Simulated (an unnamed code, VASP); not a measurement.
# Cross-check of BaO2 between VASP and the unnamed code

Wanted: the spread between two codes on one cell, functional and k mesh. The cell is taken from a series of runs on this material, whose earlier steps may have relaxed, scaled, displaced or heated it; both programs get it as it stands.

Method: plane waves, with VASP 6.6.1 beside it; PBE, in the unnamed code.

### Step 1. The starting structure

The structure is tetragonal, space group I4/mmm (No. 139). The conventional cell has a = 3.802 Å, b = 3.802 Å, c = 6.779 Å, α = 90.00°, β = 90.00°, γ = 90.00°. Nearest to Ba lie 10 O at 2.65 to 2.79 Å. O has 1 O at 1.48 Å and 5 Ba at 2.65 to 2.79 Å nearest. Farther neighbours and most contacts between anions are not listed.

As a file:

```cif
data_structure
_symmetry_space_group_name_H-M 'P 1'
_symmetry_Int_Tables_number 1
_cell_length_a 4.3259
_cell_length_b 4.3259
_cell_length_c 4.3259
_cell_angle_alpha 127.869
_cell_angle_beta 127.869
_cell_angle_gamma 76.838
_cell_volume 48.98
loop_
_atom_site_label
_atom_site_type_symbol
_atom_site_fract_x
_atom_site_fract_y
_atom_site_fract_z
_atom_site_occupancy
Ba1 Ba 0.00000 0.00000 0.00000 1
O2 O 0.39070 0.39070 0.00000 1
O3 O 0.60930 0.60930 0.00000 1
```

### Step 2. VASP: relaxation of cell and atoms, PBE

The relaxed volume is the usual yardstick between codes: in a stiff, nearly cubic crystal its relative difference is about their pressure difference at one cell divided by the bulk modulus.

Lines of VASP's logs that name or quote its potential files are left out.

INCAR

```
  PREC = Accurate
  ENCUT = 600
  EDIFF = 1E-6
  ISMEAR = 0
  SIGMA = 0.02
  LREAL = F
  LASPH = T
  NELM = 100
  ALGO = Normal
  ISIF = 3
  LWAVE = F
  LCHARG = F
  GGA = PE
  IBRION = 2
  NSW = 80
  EDIFFG = -0.005
```

POSCAR

```
BaO2
1.0
   -1.9008000000      1.9008000000      3.3893000000
    1.9008000000     -1.9008000000      3.3893000000
    1.9008000000      1.9008000000     -3.3893000000
Ba O
1 2
Direct
    0.0000000000      0.0000000000      0.0000000000
    0.3907000000      0.3907000000      0.0000000000
    0.6093000000      0.6093000000      0.0000000000
```

KPOINTS

```
regular mesh
0
Gamma
  8 8 8
```

PAW data sets: Ba_sv and O (PBE family, release 64).

The run is started by

```sh
> mpirun -np 1 vasp_std > vasp.out
```

Numbers of over 12 decimals in the logs are rounded to 6 here.

What it wrote:

```text
[banner, memory and clock lines left out]
POSCAR found type information on POSCAR BaO
 POSCAR found :  2 types and       3 ions
 LDA part: xc-table for (Slater+PW92), standard interpolation
 POSCAR, INCAR and KPOINTS ok, starting setup
 FFT: planning ... GRIDC
 FFT: planning ... GRID_SOFT
 FFT: planning ... GRID
 WAVECAR not read
 entering main loop
N       E                     dE             d eps       ncg     rms          rms(c)
DAV:   1     0.144315136313E+03    0.14432E+03   -0.13019E+04  1770   0.155E+03
DAV:   2    -0.123428937155E+02   -0.15666E+03   -0.15224E+03  2333   0.287E+02
DAV:   3    -0.188694974504E+02   -0.65266E+01   -0.65125E+01  2461   0.671E+01
DAV:   4    -0.189596630914E+02   -0.90166E-01   -0.90156E-01  2211   0.705E+00
DAV:   5    -0.189620107375E+02   -0.23476E-02   -0.23476E-02  2509   0.799E-01    0.978E+00
DAV:   6    -0.174156585939E+02    0.15464E+01   -0.66700E+00  2106   0.175E+01    0.505E+00
DAV:   7    -0.173375799697E+02    0.78079E-01   -0.24396E-01  2256   0.454E+00    0.246E+00
DAV:   8    -0.173270885919E+02    0.10491E-01   -0.75736E-02  2260   0.296E+00    0.338E-01
DAV:   9    -0.173300314440E+02   -0.29429E-02   -0.10146E-02  2344   0.870E-01    0.124E-01
DAV:  10    -0.173303751289E+02   -0.34368E-03   -0.10657E-03  2135   0.275E-01    0.437E-02
DAV:  11    -0.173305435513E+02   -0.16842E-03   -0.24852E-04  2274   0.148E-01    0.120E-02
DAV:  12    -0.173305515592E+02   -0.80079E-05   -0.22225E-05  2651   0.334E-02    0.460E-03
DAV:  13    -0.173305516319E+02   -0.72666E-07   -0.26881E-06  2232   0.164E-02
   1 F= -.17330552E+02 E0= -.17330552E+02  d E =-.173306E+02
[... from here on, the cycles between the ionic steps are left out ...]
   2 F= -.17346650E+02 E0= -.17346650E+02  d E =-.160982E-01
   3 F= -.17364636E+02 E0= -.17364636E+02  d E =-.340846E-01
   4 F= -.17372358E+02 E0= -.17372358E+02  d E =-.772192E-02
   5 F= -.17374491E+02 E0= -.17374491E+02  d E =-.985454E-02
   6 F= -.17375069E+02 E0= -.17375069E+02  d E =-.578251E-03
   7 F= -.17375456E+02 E0= -.17375456E+02  d E =-.964890E-03
   8 F= -.17375395E+02 E0= -.17375395E+02  d E =0.601950E-04
   9 F= -.17375488E+02 E0= -.17375488E+02  d E =-.326344E-04
       N       E                     dE             d eps       ncg     rms          rms(c)
DAV:   1    -0.173756075483E+02   -0.11895E-03   -0.31812E-03  1770   0.491E-01    0.738E-02
DAV:   2    -0.173755063938E+02    0.10115E-03   -0.45917E-04  2036   0.148E-01    0.176E-02
DAV:   3    -0.173754955252E+02    0.10869E-04   -0.18565E-05  2277   0.359E-02    0.829E-03
DAV:   4    -0.173754933648E+02    0.21604E-05   -0.11860E-05  2669   0.229E-02    0.230E-03
DAV:   5    -0.173754937233E+02   -0.35845E-06   -0.16996E-07  1018   0.378E-03
  10 F= -.17375494E+02 E0= -.17375494E+02  d E =-.542644E-05
[... lines that VASP prints between these steps are left out, but for these:]
 reached required accuracy - stopping structural energy minimisation
```

Parts of OUTCAR (step 2):

```text
 ion  position               nearest neighbor table
   1  0.000  0.000  0.000-   2 2.65   3 2.65   3 2.79   3 2.79   3 2.79   2 2.79   2 2.79   2 2.79
                             3 2.79   2 2.79
   2  0.391  0.391  0.000-   3 1.48   1 2.65   1 2.79   1 2.79   1 2.79   1 2.79
   3  0.609  0.609  0.000-   2 1.48   1 2.65   1 2.79   1 2.79   1 2.79   1 2.79

----------------------------------------------------------------------------------------

  volume of cell :      48.9827

  direct lattice vectors                    reciprocal lattice vectors
    -1.900800000  1.900800000  3.389300000     0.000000000  0.263047138  0.147523087
     1.900800000 -1.900800000  3.389300000     0.263047138  0.000000000  0.147523087
     1.900800000  1.900800000 -3.389300000     0.263047138  0.263047138  0.000000000

 Following reciprocal coordinates:
            Coordinates               Weight
  0.000000  0.000000  0.000000      1.000000
  0.125000  0.000000  0.000000      8.000000
  0.250000  0.000000  0.000000      8.000000
  0.375000  0.000000  0.000000      8.000000
  0.500000  0.000000  0.000000      4.000000
  0.125000  0.125000  0.000000      8.000000
  0.250000  0.125000 -0.000000     16.000000
  0.375000  0.125000  0.000000     16.000000
  0.500000  0.125000  0.000000     16.000000
 -0.375000  0.125000  0.000000     16.000000
 -0.250000  0.125000  0.000000     16.000000
 -0.125000  0.125000  0.000000      4.000000
  0.250000  0.250000  0.000000      8.000000
  0.375000  0.250000  0.000000     16.000000
  0.500000  0.250000 -0.000000     16.000000
 -0.375000  0.250000 -0.000000     16.000000
 -0.250000  0.250000  0.000000      4.000000
  0.375000  0.375000  0.000000      8.000000
  0.500000  0.375000 -0.000000     16.000000
 -0.375000  0.375000  0.000000      4.000000
  0.500000  0.500000  0.000000      2.000000
  0.125000  0.125000  0.125000      8.000000
[...]
band No.  band energies     occupation
      1     -24.2027      2.00000
      2     -18.2891      2.00000
      3     -12.1773      2.00000
      4      -9.1463      2.00000
      5      -9.0688      2.00000
      6      -8.9434      2.00000
      7      -3.7809      2.00000
      8      -1.7291      2.00000
      9      -1.1530      2.00000
     10       0.9833      2.00000
     11       1.4392      2.00000
     12       6.1340      0.00000
     13       6.9706      0.00000
     14       7.3322      0.00000
     15       9.0944      0.00000

 k-point    13 :       0.2500    0.2500    0.0000
  band No.  band energies     occupation
      1     -24.0580      2.00000
      2     -18.4322      2.00000
      3     -12.3374      2.00000
      4      -9.5661      2.00000
      5      -9.3215      2.00000
      6      -9.0851      2.00000
      7      -2.7258      2.00000
      8      -2.1468      2.00000
      9      -1.1694      2.00000
     10       1.3907      2.00000
     11       1.8170      2.00000
     12       5.2583      0.00000
     13       7.3434      0.00000
     14       7.8606      0.00000
     15       9.0016      0.00000

 k-point    14 :       0.3750    0.2500    0.0000
  band No.  band energies     occupation
      1     -24.0096      2.00000
      2     -18.4590      2.00000
      3     -12.3928      2.00000
      4      -9.7062      2.00000
      5      -9.2835      2.00000
      6      -9.2206      2.00000
      7      -2.7530      2.00000
      8      -1.9342      2.00000
      9      -1.2853      2.00000
     10       1.4178      2.00000
     11       1.6163      2.00000
     12       5.4560      0.00000
     13       7.7245      0.00000
     14       8.3104      0.00000
     15       9.1068      0.00000

 k-point    15 :       0.5000    0.2500   -0.0000
  band No.  band energies     occupation
      1     -23.9998      2.00000
      2     -18.4594      2.00000
      3     -12.3986      2.00000
      4      -9.6682      2.00000
      5      -9.4277      2.00000
      6      -9.1003      2.00000
      7      -3.0207      2.00000
      8      -1.5956      2.00000
      9      -1.5567      2.00000
     10       0.9106      2.00000
     11       1.8772      2.00000
     12       5.9312      0.00000
     13       7.8326      0.00000
     14       8.7832      0.00000
     15       9.2018      0.00000

 [... further k-points ...]

------------------------ aborting loop because EDIFF is reached ----------------------------------------

  FORCE on cell =-STRESS in cart. coord.  units (eV):
  Direction    XX          YY          ZZ          XY          YZ          ZX
  --------------------------------------------------------------------------------------
  augment     5.84892     5.84892     0.73530     0.00002     0.00002     0.00002
  -------------------------------------------------------------------------------------
  Total        0.0011032      0.0011032      0.0070874      0.0000000     -0.0000000      0.0000000
  in kB        0.0339447      0.0339447      0.2180721      0.0000000     -0.0000000      0.0000000
  external PRESSURE =       0.0953205 kB  Pullay stress =       0.0000000 kB

 VOLUME and BASIS-vectors are now :
 -----------------------------------------------------------------------------
  energy-cutoff  :      600.00
  volume of cell :       52.07
      direct lattice vectors                 reciprocal lattice vectors
    -1.931934703  1.931934703  3.487802897     0.000000000  0.258807919  0.143356725
     1.931934703 -1.931934703  3.487802897     0.258807919  0.000000000  0.143356725
     1.931934703  1.931934703 -3.487802897     0.258807919  0.258807919  0.000000000

 POSITION                                       TOTAL-FORCE (eV/Angst)
 -----------------------------------------------------------------------------------
      1.93193      1.93193     -3.48780        -0.000000     -0.000000      0.000000
      0.00000      0.00000      2.73637        -0.000000     -0.000000     -0.002887
      0.00000      0.00000      4.23924         0.000000      0.000000      0.002887
 -----------------------------------------------------------------------------------
    total drift:                                0.000000      0.000000     -0.000000

  FREE ENERGIE OF THE ION-ELECTRON SYSTEM (eV)
  ---------------------------------------------------
  free  energy   TOTEN  =       -17.3754937233 eV

  energy  without entropy=      -17.3754937233  energy(sigma->0) =      -17.37549372

 reached required accuracy - stopping structural energy minimisation

[... 9 further parts left out ...]
```

CONTCAR:

```
BaO2
   1.00000000000000
    -1.9319347032997729    1.9319347032997729    3.4878028973102468
     1.9319347032997729   -1.9319347032997729    3.4878028973102468
     1.9319347032997729    1.9319347032997729   -3.4878028973102468
  Ba              O
     1     2
Direct
     0.0000000000000000    0.0000000000000000    1.0000000000000000
     0.3922766743294344    0.3922766743294344    0.0000000000000000
     0.6077233256705654    0.6077233256705654    0.0000000000000000
```

### Step 3. The unnamed code: relaxation of cell and atoms, PBE

The unnamed code runs on its default PAW (the set named soft_2) files.

The same cell, functional, mesh and smearing now go to the unnamed code, which takes its cutoff from its data sets.

input.yaml

```yaml
crystal:
  lattice:
    - [-1.9008, 1.9008, 3.3893]
    - [1.9008, -1.9008, 3.3893]
    - [1.9008, 1.9008, -3.3893]
  atoms:
    - { symbol: Ba, position: [0.0, 0.0, 0.0] }
    - { symbol: O, position: [0.3907, 0.3907, 0.0] }
    - { symbol: O, position: [0.6093, 0.6093, 0.0] }
kpoints:
  mp_grid: { grid: [8, 8, 8] }
hamiltonian:
  xc: pbe
scf:
  occupations: { method: gaussian, width: 0.02 }
output:
  forces: true
  stress: true
  eigenvalues: true
relax:
  adjacent_minimum: "off"
  f_tol: 0.005
  max_steps: 60
  cell: { stress_tol: 0.03 }
```

The run is started by

```sh
> dft run input.yaml --threads 4 --pin off --max-ram 8192MiB --backend cpu --events-out ev --progress --plain --runs-dir out
```

What it wrote:

```text
Engine: dft, aarch64-unknown-linux-gnu
Pseudopotentials: kind: paw
Pseudopotential: Ba, paw, valence charge 10, recommended cutoff 420 eV (normal), Ba.paw
Pseudopotential: O, paw, valence charge 6, recommended cutoff 420 eV (normal), O.paw
Functional definition: PBE
  parameter kappa = 0.804
  parameter beta = 0.066725
  exchange = pbe_x(kappa = kappa, mu = beta*pi^2/3)
  correlation = pbe_c(beta = beta)
Crystal: 3 atoms, lattice volume = 48.983 Å³
Basis set: ecut = 420 eV, 959 PW (Γ), exchange–correlation on 60×60×60 points (8 copies of the dense FFT grid, shifted against one another)
Bands: 15, of which v1, the nominal top of the filled ones, is band 11 counted from 1 (10 counted from 0)
Symmetry: 16 space group operations
Space group: I4/mmm (ITA 139), of the structure as read, at distance tolerance 3.7e-5 Å
k-points: 59 of 512
Non-local potential: Ba, projectors of the file, l = 0: 3, l = 1: 2, l = 2: 2, l = 3: 2
Non-local potential: O, projectors of the file, l = 0: 2, l = 1: 2, l = 2: 1
PAW form: soft (Blöchl's): semilocal exchange-correlation on the pseudo side does not see the compensation charge
PAW one-centre angular grid: Ba, 194 points (default); XC on 64 Gauss nodes
PAW one-centre angular grid: O, 110 points (default); XC on 64 Gauss nodes
Initial density: superposition of atomic densities (neutral atoms: chi_scale 0, normalization atom), corrected by the library's trained network
Initial wavefunctions: pseudopotential atomic-orbital guess
Functional: x = pbe(κ = 0.804, μ = 0.219515), c = pbe(β = 0.066725)
SCF iter   1: F=—  HF=-7085.103643 eV  |F-HF|=—  |Δ(HF+E_count)|=         —  Δρ=2.65e-3  dr2=1.88e-3  ethr=1.77e-3  ⟨swp⟩=8.2  Hψ=6561  notcnv=0
preconditioner: auto → none  [insulator: Δε(μ)=2.246 eV  Ē_g=13.991 eV  σ=0.020 eV  W_gap=1.00  n_scr=14 (ndim 8)  ℏωp=23.7 eV  f_vac=0.009  D(μ)=0.00/eV (n_scr^D=0)  ε∞_Penn≈3.9]
SCF iter   2: F=—  HF=-7085.104828 eV  |F-HF|=—  |Δ(HF+E_count)|=   1.18e-3  Δρ=1.43e-3  dr2=6.35e-4  ethr=8.53e-6  ⟨swp⟩=2.7  Hψ=2102  notcnv=0
SCF iter   3: F=—  HF=-7085.105444 eV  |F-HF|=—  |Δ(HF+E_count)|=   6.16e-4  Δρ=9.63e-4  dr2=3.81e-4  ethr=2.88e-6  ⟨swp⟩=2.2  Hψ=1711  notcnv=0
SCF iter   4: F=—  HF=-7085.105348 eV  |F-HF|=—  |Δ(HF+E_count)|=   9.53e-5  Δρ=2.57e-4  dr2=2.22e-5  ethr=1.73e-6  ⟨swp⟩=2.0  Hψ=1180  notcnv=0
SCF iter   5: F=—  HF=-7085.105330 eV  |F-HF|=—  |Δ(HF+E_count)|=   1.85e-5  Δρ=5.76e-5  dr2=1.75e-6  ethr=1.01e-7  ⟨swp⟩=2.2  Hψ=1447  notcnv=0
SCF iter   6: F=—  HF=-7085.105330 eV  |F-HF|=—  |Δ(HF+E_count)|=   2.41e-7  Δρ=1.88e-5  dr2=2.24e-7  ethr=7.96e-9  ⟨swp⟩=2.2  Hψ=1201  notcnv=0
SCF iter   7: F=-7085.105330 eV  HF=-7085.105330 eV  |F-HF|=1.87e-8  |Δ(HF+E_count)|=   3.49e-8  Δρ=6.39e-6  dr2=2.43e-8  ethr=4.55e-10  ⟨swp⟩=4.8  Hψ=3810  notcnv=0
the search or the solves at the SCF's close seem to have found levels that the self-consistency loop had missed (the run counts 1). By its estimate they hold under 1e-12 electrons; where the run keeps them, the occupations were computed again with them
SCF 1 converged in 7 iterations: F = -7085.105330 eV  dr2 = 2.43e-8
  greatest PAW one-centre occupation: 0.954 electrons in one spin orbital (limit 2), on the Ba atom at site 0 (counted from 0), in its partial waves of l = 0
relax step   1: F+E_penalty+E_count = -7085.10532955 eV  Δ(F+E_penalty+E_count) = +0.000e0 eV  max|allowed force component| = 7.246e-2 eV/Å  Δτ_max = 0.0000 Å  P = +2.916 GPa  Ω = 48.983 Å³  (7 SCF iters, dr2 threshold 1.00e-7 eV, accepted)
[...]
relax step  10: F+E_penalty+E_count = -7085.12284071 eV  Δ(F+E_penalty+E_count) = -4.911e-4 eV  max|allowed force component| = 1.321e-4 eV/Å  Δτ_max = 0.0000 Å  P = +0.023 GPa  Ω = 50.906 Å³  stress off target by 3.19e-2 GPa  SCF on the basis re-selected at this cell (its energy is not comparable with the rows above)  (6 SCF iters)
[...]
relax step  11: F+E_penalty+E_count = -7085.12278566 eV  Δ(F+E_penalty+E_count) = +5.504e-5 eV  max|allowed force component| = 1.810e-5 eV/Å  Δτ_max = 0.0000 Å  P = +0.001 GPa  Ω = 50.921 Å³  energy of the carried Pulay correction = -5.680e-5 eV  (6 SCF iters, dr2 threshold 2.54e-9 eV, accepted)
[...]
relax step  12: F+E_penalty+E_count = -7085.12285900 eV  Δ(F+E_penalty+E_count) = -7.334e-5 eV  max|allowed force component| = 3.097e-5 eV/Å  Δτ_max = 0.0000 Å  P = +0.001 GPa  Ω = 50.921 Å³  stress off target by 1.97e-3 GPa  SCF on the basis re-selected at this cell (its energy is not comparable with the rows above)  (9 SCF iters)
basis re-selected at this cell: Δ(F+E_penalty+E_count) = -7.334e-5 eV, ΔP = +0.001 GPa vs the last step (what re-selecting the basis moved, of the pressure what is left beyond the Pulay correction that the steps carried, after the strain that the cell walked since its last selection, with what the two solves' SCF thresholds leave and, on support functions, any second-order correction that the steps lacked; it is no m [...]
SCF converged after 9 iterations
Free energy (F): -7085.122859 eV
Harris-Foulkes:  -7085.122859 eV  (|F-HF|=2.73e-12)
Internal energy: -7085.122859 eV  (E = F + TS)
E sigma→0 (E₀):  -7085.122859 eV
Fermi energy:    9.490325 eV
--- Per-component energies (eV) ---
  E_band       = -35.764600
  E_kinetic    = 517.574588
  E_local      = -982.148584  (includes V_loc(G=0)·N_el)
  E_nonlocal   = 153.298373
  E_hartree    = 353.155257
  E_xc         = -316.749207
  E_vxc        = -325.312293  (∫ρ·V_xc dr)
  E_paw        = -5540.558145  (= ΣΔE_a)
  E_vpaw       = -105.491978  (= ΣTr[D̂ρ^β])
  E_aug_tail   = 0.004779  (compensation charges beyond the density's cutoff)
  E_ewald      = -1269.699920
  E_smearing   = -0.000000  (= −TS)
  E_closure    = -0.000000  (closes the sum)
  Σ components = -7085.122859   (vs F -7085.122859, Δ=0.00e0)
--- Forces (eV/Å), atoms counted from 1 ---
  atom   1  Ba    -0.00000000     0.00000000     0.00000000
  atom   2  O      0.00000000     0.00000000    -0.00003097
  atom   3  O      0.00000000    -0.00000000     0.00003097
  max |Σ_I F_I| component: 8.67e-19 eV/Å
--- Stress (GPa, compression-positive) ---
        0.001966       0.000000       0.000000
        0.000000       0.001966       0.000000
        0.000000       0.000000      -0.000094
  P = ⅓ Tr σ = 0.0013 GPa (0.013 kbar)
--- Band table (eV; the first three rows and the last of 59) ---
  k-point 0: bands = [... 7 lower, 4.8846, 4.8846, 7.2822, 7.2822, 11.7083, 12.9597, 13.3102, 15.2685]
  k-point 1: bands = [... 7 lower, 4.3149, 4.9116, 7.1066, 7.5628, 12.3548, 13.2615, 13.6826, 15.1414]
  k-point 2: bands = [... 7 lower, 3.9418, 5.0156, 6.7163, 8.0473, 13.1441, 14.0502, 14.6069, 14.7503]
  k-point 58: bands = [... 7 lower, 4.8775, 4.8775, 8.3345, 8.3345, 10.6460, 12.4745, 14.1553, 16.2468]
--- Relaxed structure (9 steps of the walk, 7 accepted, 3 SCFs on fresh bases) ---
  F+E_penalty+E_count = -7085.12285900 eV   max|allowed force component| = 3.097e-5 eV/Å   (the final SCF, on the basis selected at the relaxed cell)
  cell:  # Å, volume = 50.9211 Å³
    - [-1.917690, 1.917690, 3.461634]
    - [1.917690, -1.917690, 3.461634]
    - [1.917690, 1.917690, -3.461634]
  atoms:
    - { symbol: Ba, position: [0, 0, 0] }
    - { symbol: O, position: [0.392277, 0.392277, 0] }
    - { symbol: O, position: [0.607723, 0.607723, 0] }
```

Run time: 9.1 s. Hardware: 4 threads of Arm Neoverse V2, shared host; peak memory 0.29 GiB.

### Step 4. Comparison

Known differences besides the potentials themselves: the cutoff is 420 eV in the unnamed code and 600 eV in VASP; the unnamed code adds a Pulay correction to the stress that steers its cell, VASP none. Total energies have different zeros and are not compared.

Both answers:

```
                                         quantity  unnamed  VASP  difference
                                      volume (Å³)   50.92  52.07     -2.21 %
edge a after relaxation, in the typed setting (Å)   4.397  4.431     -0.74 %
```

### Step 5. Results

* difference in volume (relaxation of cell and atoms, PBE): -2.2 %

What this shows: The difference in volume is -2.2 % (relaxation of cell and atoms, PBE), beyond the 1.2 % picked in this series as the mark of a large difference, as far as the stopping tolerances let one tell. What causes the difference of the relaxation of cell and atoms, PBE pair stays open here. Such differences can come from data sets, numerical settings and the points named under the comparisons, not from the functional's error against experiment.

[Lines on the potential files, build, host, timing and source positions are cut from VASP's logs without a mark.]

[Logs are printed without paths, hosts, clocks, repeated set-up lines and the standing remarks that a program may print on its own settings, such as how far it seeks lower states.]

[Hosts, paths, dates, database ids (printed as entryN), source tags and the programs' standing remarks are cut or masked in the printed files.]

[VASP runs that did not converge can be left out without a line of their own.]
